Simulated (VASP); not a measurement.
# SiNi with PBEsol + U: from relaxation to properties, part 2 of 10

What structure does SiNi take at this level, and what are its properties? The start is a cell from a database of measured crystal structures.

VASP 6.6.1; PBEsol, DFT+U (Ni d 4 eV), spin-polarised from a ferromagnetic start; plane waves and PAW (Si, Ni).

So far: The starting structure; Full relaxation (PBEsol + U).

## (2) Full relaxation (PBEsol + U) (continued)

From OUTCAR (step 2):

```text
ion  position               nearest neighbor table
   1  0.321  0.750  0.083-   8 2.28   7 2.32   7 2.32   6 2.38   5 2.40   5 2.40   4 2.66   4 2.66

  LATTYP: Found a simple orthorhombic cell.
 ALAT       =     3.3381000000
 B/A-ratio  =     1.5497139091
 C/A-ratio  =     1.6790689314

 Subroutine GETGRP returns: Found  8 space group operations
 (whereof  2 operations were pure point group operations)

The static configuration has the point symmetry S_2 .
 The point group associated with its full space group is D_2h.

 Found     36 irreducible k-points:

   k-points           NKPTS =     36   k-points in BZ     NKDIM =     36   number of bands    NBANDS=     43

   dimension x,y,z NGX =    36 NGY =   24 NGZ =   40
   dimension x,y,z NGXF=    72 NGYF=   48 NGZF=   80

   ENCUT  =  400.0 eV  29.40 Ry    5.42 a.u.   8.44  5.44  9.14*2*pi/ulx,y,z

   NELECT =      56.0000    total number of electrons

 k-points in reciprocal lattice and weights: Automatic mesh
   0.00000000  0.00000000  0.00000000       0.007
   0.20000000  0.00000000  0.00000000       0.014
   0.40000000  0.00000000  0.00000000       0.014
   0.00000000  0.14285714  0.00000000       0.014
   0.20000000  0.14285714  0.00000000       0.029
   0.40000000  0.14285714  0.00000000       0.029
   0.00000000  0.28571429  0.00000000       0.014
   0.20000000  0.28571429  0.00000000       0.029
   0.40000000  0.28571429  0.00000000       0.029
[...]
0.20000000  0.42857143  0.50000000       0.029
   0.40000000  0.42857143  0.50000000       0.029

atom =   5  type =  2  l = 2

 onsite density matrix

spin component  1

  0.8687  0.0273  0.0000  0.0000 -0.0000
  0.0273  0.8401  0.0000 -0.0000  0.0000
  0.0000  0.0000  0.8845 -0.0190  0.0163
  0.0000 -0.0000 -0.0190  0.8805 -0.0163
 -0.0000  0.0000  0.0163 -0.0163  0.8937

spin component  2

 occupancies and eigenvectors

  o =  0.8236  v = -0.5181  0.8553  0.0000  0.0000 -0.0000  0.0000  0.0000  0.0000  0.0000  0.0000      0.0000  0.0000  0.0000  0.0000  0.0000  0.0000  0.0000  0.0000  0.0000  0.0000
  o =  0.8236  v =  0.0000  0.0000  0.0000  0.0000  0.0000 -0.5181  0.8553  0.0000  0.0000 -0.0000      0.0000  0.0000  0.0000  0.0000  0.0000  0.0000  0.0000  0.0000  0.0000  0.0000
  o =  0.8634  v =  0.0000  0.0000  0.0000  0.0000  0.0000  0.0000 -0.0000  0.6335  0.7703  0.0732      0.0000  0.0000  0.0000  0.0000  0.0000  0.0000  0.0000  0.0000  0.0000  0.0000
  o =  0.8634  v =  0.0000 -0.0000  0.6335  0.7703  0.0732  0.0000  0.0000  0.0000  0.0000  0.0000      0.0000  0.0000  0.0000  0.0000  0.0000  0.0000  0.0000  0.0000  0.0000  0.0000
  o =  0.8743  v =  0.0000  0.0000 -0.5346  0.3673  0.7611  0.0000  0.0000  0.0000  0.0000  0.0000      0.0000  0.0000  0.0000  0.0000  0.0000  0.0000  0.0000  0.0000  0.0000  0.0000
  o =  0.8743  v =  0.0000  0.0000  0.0000  0.0000  0.0000  0.0000  0.0000 -0.5346  0.3673  0.7611      0.0000  0.0000  0.0000  0.0000  0.0000  0.0000  0.0000  0.0000  0.0000  0.0000
  o =  0.8852  v =  0.0000  0.0000  0.0000  0.0000  0.0000 -0.8553 -0.5181 -0.0000 -0.0000  0.0000      0.0000  0.0000  0.0000  0.0000  0.0000  0.0000  0.0000  0.0000  0.0000  0.0000
  o =  0.8852  v = -0.8553 -0.5181 -0.0000 -0.0000  0.0000  0.0000  0.0000  0.0000  0.0000  0.0000      0.0000  0.0000  0.0000  0.0000  0.0000  0.0000  0.0000  0.0000  0.0000  0.0000
  o =  0.9211  v =  0.0000  0.0000  0.0000  0.0000  0.0000  0.0000 -0.0000 -0.5594  0.5213 -0.6445      0.0000  0.0000  0.0000  0.0000  0.0000  0.0000  0.0000  0.0000  0.0000  0.0000
  o =  0.9211  v =  0.0000 -0.0000 -0.5594  0.5213 -0.6445  0.0000  0.0000  0.0000  0.0000  0.0000      0.0000  0.0000  0.0000  0.0000  0.0000  0.0000  0.0000  0.0000  0.0000  0.0000

atom =   6  type =  2  l = 2

 onsite density matrix

spin component  1

  0.8687 -0.0273  0.0000  0.0000 -0.0000
 -0.0273  0.8401 -0.0000 -0.0000  0.0000
  0.0000 -0.0000  0.8845  0.0190  0.0163
  0.0000 -0.0000  0.0190  0.8805  0.0163
 -0.0000  0.0000  0.0163  0.0163  0.8937

spin component  2

 occupancies and eigenvectors

  o =  0.8236  v =  0.5181  0.8553 -0.0000 -0.0000  0.0000  0.0000  0.0000  0.0000  0.0000  0.0000      0.0000  0.0000  0.0000  0.0000  0.0000  0.0000  0.0000  0.0000  0.0000  0.0000
  o =  0.8236  v =  0.0000  0.0000  0.0000  0.0000  0.0000  0.5181  0.8553 -0.0000 -0.0000  0.0000      0.0000  0.0000  0.0000  0.0000  0.0000  0.0000  0.0000  0.0000  0.0000  0.0000
  o =  0.8634  v =  0.0000  0.0000  0.0000  0.0000  0.0000  0.0000 -0.0000 -0.6335  0.7703 -0.0732      0.0000  0.0000  0.0000  0.0000  0.0000  0.0000  0.0000  0.0000  0.0000  0.0000
  o =  0.8634  v =  0.0000 -0.0000 -0.6335  0.7703 -0.0732  0.0000  0.0000  0.0000  0.0000  0.0000      0.0000  0.0000  0.0000  0.0000  0.0000  0.0000  0.0000  0.0000  0.0000  0.0000
  o =  0.8743  v =  0.0000  0.0000  0.5346  0.3673 -0.7611  0.0000  0.0000  0.0000  0.0000  0.0000      0.0000  0.0000  0.0000  0.0000  0.0000  0.0000  0.0000  0.0000  0.0000  0.0000
  o =  0.8743  v =  0.0000  0.0000  0.0000  0.0000  0.0000  0.0000  0.0000  0.5346  0.3673 -0.7611      0.0000  0.0000  0.0000  0.0000  0.0000  0.0000  0.0000  0.0000  0.0000  0.0000
  o =  0.8852  v =  0.0000  0.0000  0.0000  0.0000  0.0000 -0.8553  0.5181 -0.0000 -0.0000  0.0000      0.0000  0.0000  0.0000  0.0000  0.0000  0.0000  0.0000  0.0000  0.0000  0.0000
  o =  0.8852  v = -0.8553  0.5181 -0.0000 -0.0000  0.0000  0.0000  0.0000  0.0000  0.0000  0.0000      0.0000  0.0000  0.0000  0.0000  0.0000  0.0000  0.0000  0.0000  0.0000  0.0000
  o =  0.9211  v =  0.0000  0.0000  0.0000  0.0000  0.0000  0.0000  0.0000  0.5594  0.5213  0.6445      0.0000  0.0000  0.0000  0.0000  0.0000  0.0000  0.0000  0.0000  0.0000  0.0000
  o =  0.9211  v =  0.0000  0.0000  0.5594  0.5213  0.6445  0.0000  0.0000  0.0000  0.0000  0.0000      0.0000  0.0000  0.0000  0.0000  0.0000  0.0000  0.0000  0.0000  0.0000  0.0000

atom =   7  type =  2  l = 2

 onsite density matrix

spin component  1

  0.8687 -0.0273  0.0000  0.0000  0.0000
 -0.0273  0.8401 -0.0000 -0.0000  0.0000
  0.0000 -0.0000  0.8845  0.0190  0.0163
  0.0000 -0.0000  0.0190  0.8805  0.0163
  0.0000  0.0000  0.0163  0.0163  0.8937

spin component  2

 occupancies and eigenvectors

  o =  0.8236  v =  0.5181  0.8553 -0.0000 -0.0000 -0.0000  0.0000  0.0000  0.0000  0.0000  0.0000      0.0000  0.0000  0.0000  0.0000  0.0000  0.0000  0.0000  0.0000  0.0000  0.0000
  o =  0.8236  v =  0.0000  0.0000  0.0000  0.0000  0.0000  0.5181  0.8553 -0.0000 -0.0000 -0.0000      0.0000  0.0000  0.0000  0.0000  0.0000  0.0000  0.0000  0.0000  0.0000  0.0000
[...]
o =  0.9211  v =  0.0000  0.0000  0.5594  0.5213  0.6445  0.0000  0.0000  0.0000  0.0000  0.0000      0.0000  0.0000  0.0000  0.0000  0.0000  0.0000  0.0000  0.0000  0.0000  0.0000

atom =   8  type =  2  l = 2

 onsite density matrix

spin component  1

spin component  2

 occupancies and eigenvectors

  o =  0.8236  v = -0.5181  0.8553  0.0000  0.0000 -0.0000  0.0000  0.0000  0.0000  0.0000  0.0000      0.0000  0.0000  0.0000  0.0000  0.0000  0.0000  0.0000  0.0000  0.0000  0.0000
  o =  0.8236  v =  0.0000  0.0000  0.0000  0.0000  0.0000 -0.5181  0.8553  0.0000  0.0000 -0.0000      0.0000  0.0000  0.0000  0.0000  0.0000  0.0000  0.0000  0.0000  0.0000  0.0000
  o =  0.8634  v =  0.0000  0.0000  0.0000  0.0000  0.0000  0.0000 -0.0000  0.6335  0.7703  0.0732      0.0000  0.0000  0.0000  0.0000  0.0000  0.0000  0.0000  0.0000  0.0000  0.0000
  o =  0.8634  v =  0.0000 -0.0000  0.6335  0.7703  0.0732  0.0000  0.0000  0.0000  0.0000  0.0000      0.0000  0.0000  0.0000  0.0000  0.0000  0.0000  0.0000  0.0000  0.0000  0.0000
  o =  0.8743  v =  0.0000 -0.0000  0.5346 -0.3673 -0.7611  0.0000  0.0000  0.0000  0.0000  0.0000      0.0000  0.0000  0.0000  0.0000  0.0000  0.0000  0.0000  0.0000  0.0000  0.0000
  o =  0.8743  v =  0.0000  0.0000  0.0000  0.0000  0.0000  0.0000 -0.0000  0.5346 -0.3673 -0.7611      0.0000  0.0000  0.0000  0.0000  0.0000  0.0000  0.0000  0.0000  0.0000  0.0000
  o =  0.8852  v =  0.0000  0.0000  0.0000  0.0000  0.0000 -0.8553 -0.5181 -0.0000 -0.0000  0.0000      0.0000  0.0000  0.0000  0.0000  0.0000  0.0000  0.0000  0.0000  0.0000  0.0000
  o =  0.8852  v = -0.8553 -0.5181 -0.0000 -0.0000  0.0000  0.0000  0.0000  0.0000  0.0000  0.0000      0.0000  0.0000  0.0000  0.0000  0.0000  0.0000  0.0000  0.0000  0.0000  0.0000
  o =  0.9211  v =  0.0000  0.0000  0.0000  0.0000  0.0000  0.0000 -0.0000  0.5594 -0.5213  0.6445      0.0000  0.0000  0.0000  0.0000  0.0000  0.0000  0.0000  0.0000  0.0000  0.0000
  o =  0.9211  v =  0.0000 -0.0000  0.5594 -0.5213  0.6445  0.0000  0.0000  0.0000  0.0000  0.0000      0.0000  0.0000  0.0000  0.0000  0.0000  0.0000  0.0000  0.0000  0.0000  0.0000

 average (electrostatic) potential at core
       1 -78.5021       2 -78.5021       3 -78.5021       4 -78.5021       5 -79.9453
       6 -79.9453       7 -79.9453       8 -79.9453

 E-fermi :  10.8908

 spin component 1
 k-point     1 :       0.0000    0.0000    0.0000
  band No.  band energies     occupation
    ...
     24       8.3556      1.00000
     25       8.9311      1.00000
     26       9.4612      1.00000
     27       9.7335      1.00000
     28       9.8740      1.00000
     29      11.5803      0.00000
     30      12.2873      0.00000
     31      14.5406      0.00000
     32      15.0937      0.00000
     33      15.1282      0.00000
    ...

 k-point     2 :       0.2000    0.0000    0.0000
  band No.  band energies     occupation
    ...
     24       8.4215      1.00000
     25       8.6998      1.00000
     26       9.1338      1.00000
     27       9.8876      1.00000
     28      10.3802      1.00000
     29      12.7640      0.00000
     30      12.8290      0.00000
     31      14.0677      0.00000
     32      15.1065      0.00000
     33      15.3672      0.00000
    ...

 k-point     3 :       0.4000    0.0000    0.0000
  band No.  band energies     occupation
    ...
     22       8.1404      1.00000
     23       8.3917      1.00000
     24       8.4317      1.00000
     25       8.4457      1.00000
     26       8.6173      1.00000
     27      11.1493      0.00000
     28      11.4857      0.00000
     29      12.8271      0.00000
     30      12.9919      0.00000
     31      14.7853      0.00000
    ...

 k-point     4 :       0.0000    0.1429    0.0000
  band No.  band energies     occupation
    ...
     24       8.4676      1.00000
     25       9.0353      1.00000
     26       9.4033      1.00000
     27       9.4887      1.00000
     28       9.9032      1.00000
     29      11.5524      0.00000
     30      12.4719      0.00000
     31      12.7206      0.00000
     32      13.5926      0.00000
     33      14.8551      0.00000
    ...

 k-point     5 :       0.2000    0.1429    0.0000
  band No.  band energies     occupation
    ...
     24       8.5203      1.00000
     25       9.1465      1.00000
     26       9.1751      1.00000
     27       9.4394      1.00000
     28       9.9628      1.00000
     29      12.0862      0.00000
     30      13.0245      0.00000
     31      13.0607      0.00000
     32      13.8371      0.00000
     33      14.4171      0.00000
    ...

 k-point     6 :       0.4000    0.1429    0.0000
  band No.  band energies     occupation
    ...
     23       8.3396      1.00000
     24       8.5211      1.00000
     25       8.7016      1.00000
     26       8.8682      1.00000
     27      10.2560      1.00000
     28      11.1876      0.00000
     29      11.3607      0.00000
     30      13.2359      0.00000
     31      14.2972      0.00000
     32      14.4027      0.00000
    ...

  Total       -0.0191498     -0.0535990     -0.0348737      0.0000000      0.0000000      0.0000000
  in kB       -0.3369894     -0.9432113     -0.6136913      0.0000000      0.0000000      0.0000000
  external PRESSURE =      -0.6312974 kB  Pullay stress =       0.0000000 kB

  energy-cutoff  :      400.00
  volume of cell :       91.05
      direct lattice vectors                 reciprocal lattice vectors
     5.038562906 -0.000000000  0.000000000     0.198469290  0.000000000  0.000000000
    -0.000000000  3.307637132  0.000000000     0.000000000  0.302330625  0.000000000
     0.000000000  0.000000000  5.463031502     0.000000000  0.000000000  0.183048551

 POSITION                                       TOTAL-FORCE (eV/Angst)
 -----------------------------------------------------------------------------------
      1.61108      2.48073      0.47477         0.000356     -0.000000      0.004271
      0.90820      0.82691      3.20628        -0.000356      0.000000      0.004271
      4.13036      2.48073      2.25675         0.000356     -0.000000     -0.004271
      3.42748      0.82691      4.98826        -0.000356      0.000000     -0.004271
      0.04981      0.82691      1.02296         0.002214     -0.000000     -0.002424
      2.46947      2.48073      3.75448        -0.002214      0.000000     -0.002424
      2.56909      0.82691      1.70855         0.002214     -0.000000      0.002424
      4.98875      2.48073      4.44007        -0.002214      0.000000      0.002424
 -----------------------------------------------------------------------------------
    total drift:                                0.000000     -0.000000      0.000000

  FREE ENERGIE OF THE ION-ELECTRON SYSTEM (eV)
  ---------------------------------------------------
  free  energy   TOTEN  =       -42.8185163117 eV

  energy  without entropy=      -42.8184325465  energy(sigma->0) =      -42.81847443

 reached required accuracy - stopping structural energy minimisation

 total charge
# of ion       s       p       d       tot
------------------------------------------
    1        0.763   0.863   0.000   1.626
    2        0.763   0.863   0.000   1.626
    3        0.763   0.863   0.000   1.626
    4        0.763   0.863   0.000   1.626
    5        0.518   0.683   8.697   9.898
    6        0.518   0.683   8.697   9.898
    7        0.518   0.683   8.697   9.898
    8        0.518   0.683   8.697   9.898
--------------------------------------------------
tot          5.121   6.186  34.788  46.095

 magnetization (x)
# of ion       s       p       d       tot
------------------------------------------
    1       -0.000  -0.000   0.000  -0.000
    2       -0.000  -0.000   0.000  -0.000
    3       -0.000  -0.000   0.000  -0.000
    4       -0.000  -0.000   0.000  -0.000
    5       -0.000   0.000   0.000   0.000
    6       -0.000   0.000   0.000   0.000
    7       -0.000   0.000   0.000   0.000
    8       -0.000   0.000   0.000   0.000
--------------------------------------------------
tot         -0.000   0.000   0.000   0.000

[... 1 further part left out ...]
```

CONTCAR:

```
SiNi
   1.00000000000000
     5.0385629056693357   -0.0000000000000000    0.0000000000000000
    -0.0000000000000000    3.3076371321000928    0.0000000000000000
     0.0000000000000000    0.0000000000000000    5.4630315023674338
  Si              Ni
     4     4
Direct
     0.3197496014852079    0.7500000000000000    0.0869054956303838
     0.1802503985147920    0.2500000000000000    0.5869054956303839
     0.8197496014852078    0.7500000000000000    0.4130945043696163
     0.6802503985147922    0.2500000000000000    0.9130945043696161
     0.0098861368823022    0.2500000000000000    0.1872516344548428
     0.4901138631176978    0.7500000000000000    0.6872516344548429
     0.5098861368823020    0.2500000000000000    0.3127483655451573
     0.9901138631176980    0.7500000000000000    0.8127483655451571
```

The moments of this start collapse, so this run ends in a non-magnetic state; other starts or orders were not tried. The k-mesh is coarse for a metal. A U on the itinerant d states of such a compound is hard to justify; it moves the bands at the Fermi level. The PAW data sets were made with PBE, which is usual practice but a small mismatch for other functionals. The run keeps the 8 symmetry operations of its start, so it cannot find a distortion of lower symmetry.

Relaxation path:

```csv
step,energy less that of the first step (eV),largest force (eV/Å),pressure (GPa),volume (Å³)
1,0.0000,0.1888,-10.65,96.79
2,0.0052,0.2831,13.60,85.95
3,-0.2037,0.1477,-0.02,91.16
4,-0.2037,0.1477,0.20,91.05
5,-0.2088,0.0885,0.19,91.02
6,-0.2108,0.0685,0.18,90.99
7,-0.2128,0.0331,-0.33,91.17
8,-0.2130,0.0212,-0.39,91.24
9,-0.2136,0.0337,0.30,90.89
10,-0.2136,0.0282,0.22,90.96
11,-0.2136,0.0267,0.10,90.98
12,-0.2136,0.0277,0.10,90.97
13,-0.2136,0.0280,0.14,90.97
14,-0.2139,0.0139,0.10,91.00
15,-0.2140,0.0129,0.02,91.02
16,-0.2140,0.0130,0.04,91.01
17,-0.2140,0.0013,-0.16,91.06
18,-0.2140,0.0043,-0.06,91.05
```

```csv
"conventional cell, symmetrised",before,after,change
a (Å),5.173,5.039,-2.6 %
b (Å),3.338,3.308,-0.9 %
c (Å),5.605,5.463,-2.5 %
volume (Å³/atom),12.10,11.38,-5.9 %
```

The atoms that moved most (Å, as changes of fractional coordinates times the final cell):

```csv
atom,dx,dy,dz,length
Si3,-0.008,0.000,-0.024,0.025
Si1,-0.008,0.000,0.024,0.025
Si4,0.008,0.000,-0.024,0.025
Si2,0.008,0.000,0.024,0.025
Ni8,-0.011,0.000,0.001,0.011
Ni7,0.011,0.000,0.001,0.011
Ni5,0.011,0.000,-0.001,0.011
Ni6,-0.011,0.000,-0.001,0.011
```

Final coordinates:

```xyz
8
Lattice="5.0386 0.0000 0.0000 0.0000 3.3076 0.0000 0.0000 0.0000 5.4630" Properties=species:S:1:pos:R:3 pbc="T T T"
Si    1.6111    2.4807    0.4748
Si    0.9082    0.8269    3.2063
Si    4.1304    2.4807    2.2567
Si    3.4275    0.8269    4.9883
Ni    0.0498    0.8269    1.0230
Ni    2.4695    2.4807    3.7545
Ni    2.5691    0.8269    1.7086
Ni    4.9888    2.4807    4.4401
```

Numbers from this step:

- electrons: 56
- bands: 43
- irreducible k-points: 36
- symmetry operations: 8
- free energy (TOTEN): -42.82 eV
- Fermi energy: 10.89 eV
- pressure: -0.06313 GPa
- metallic, judged on the points sampled: yes
- SCF cycles over all ionic steps: 127

The spin moment in the PAW sphere vanishes on all atoms.

It ends with a largest force of 0.004 eV/Å and a pressure of -0.06 GPa. The volume lies -5.9 % from that of the database's start, part of which can be the thermal and zero-point expansion of its experiment.

Measured cost of this study's runs, whether or not they are used above (VASP, PBEsol+U, spin-polarised, SiNi, 8 atoms, cutoff 400 eV), all on 4 MPI ranks of AMD EPYC 9R45 (Zen 5), shared host:

| run | k-mesh | runs | wall time |
| --- | --- | --- | --- |
| cell relaxation | 5×7×4 | 2 | 69 s to 5.8 min each |
| SCF | 5×7×4 | 8 | 34 to 40 s each |
| SCF and bands | 5×7×4 | 1 | 2.3 min |
| SCF and DOS | 7×10×6 | 1 | 2.1 min |
| finite displacements | 6×9×6 | 1 | 19 min |

[end of part 2 of 10]

[Lines on the potential files, build, host, timing and source positions are cut from VASP's logs without a mark.]

[Logs are printed without paths, hosts, clocks, repeated set-up lines and the standing remarks that a program may print on its own settings, such as how far it seeks lower states.]

[Hosts, paths, dates, database ids (printed as entryN), source tags and the programs' standing remarks are cut or masked in the printed files.]

[A measured line is paired with the nearest computed mode of its activity, which favours agreement.]

[In band tables of VASP the shares of atoms and orbitals are scaled to a sum of 1 inside the atoms' spheres.]
